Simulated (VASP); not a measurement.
NiPS, 12 atoms in the cell. The structure is cubic, space group P2_13 (No. 198). Conventional cell: a = 5.539 Å, b = 5.539 Å, c = 5.539 Å, α = 90.00°, β = 90.00°, γ = 90.00°. Ni (site symmetry 3) has 3 S at 2.32 Å and 3 P at 2.32 Å as nearest neighbours. S (site symmetry 3) has 1 P at 2.15 Å and 3 Ni at 2.32 Å as nearest neighbours. Around P (site symmetry 3) lie 1 S at 2.15 Å and 3 Ni at 2.32 Å. 

- Program: VASP 6.6.1
- Task: electrostatic potential
- Functional: r2SCAN
- Dispersion: rVV10
- Potentials or basis: VASP PAW PBE potentials, release 64 (Ni, S, P)
- Cutoff: 520 eV
- k mesh: 5 × 5 × 5
- Occupations: methfessel-paxton, width 0.2 eV
- Spin: collinear spin, zero start
- Starting moments: [0.0, 0.0, 0.0, 0.0, 0.0, 0.0, 0.0, 0.0, 0.0, 0.0, 0.0, 0.0] μB
- Further INCAR settings: ALGO = Normal; EDIFF = 1e-06

Potentials or basis: VASP PAW PBE potentials, release 64 (Ni, S, P).

Command:

```console
$ cat potpaw_PBE.64/Ni/POTCAR potpaw_PBE.64/S/POTCAR potpaw_PBE.64/P/POTCAR > POTCAR
$ mpirun -np 1 vasp_std > vasp.out
```

Hardware: 1 thread of Intel(R) Xeon(R) 6975P-C (Granite Rapids), with other jobs on the host.

Problem. How long does it take, and how much memory?

Solution. Run time: 12 min on 1 thread of Intel(R) Xeon(R) 6975P-C (Granite Rapids) (shared host), peak memory 0.72 GiB. Counts: scf iterations 25, k points 11.
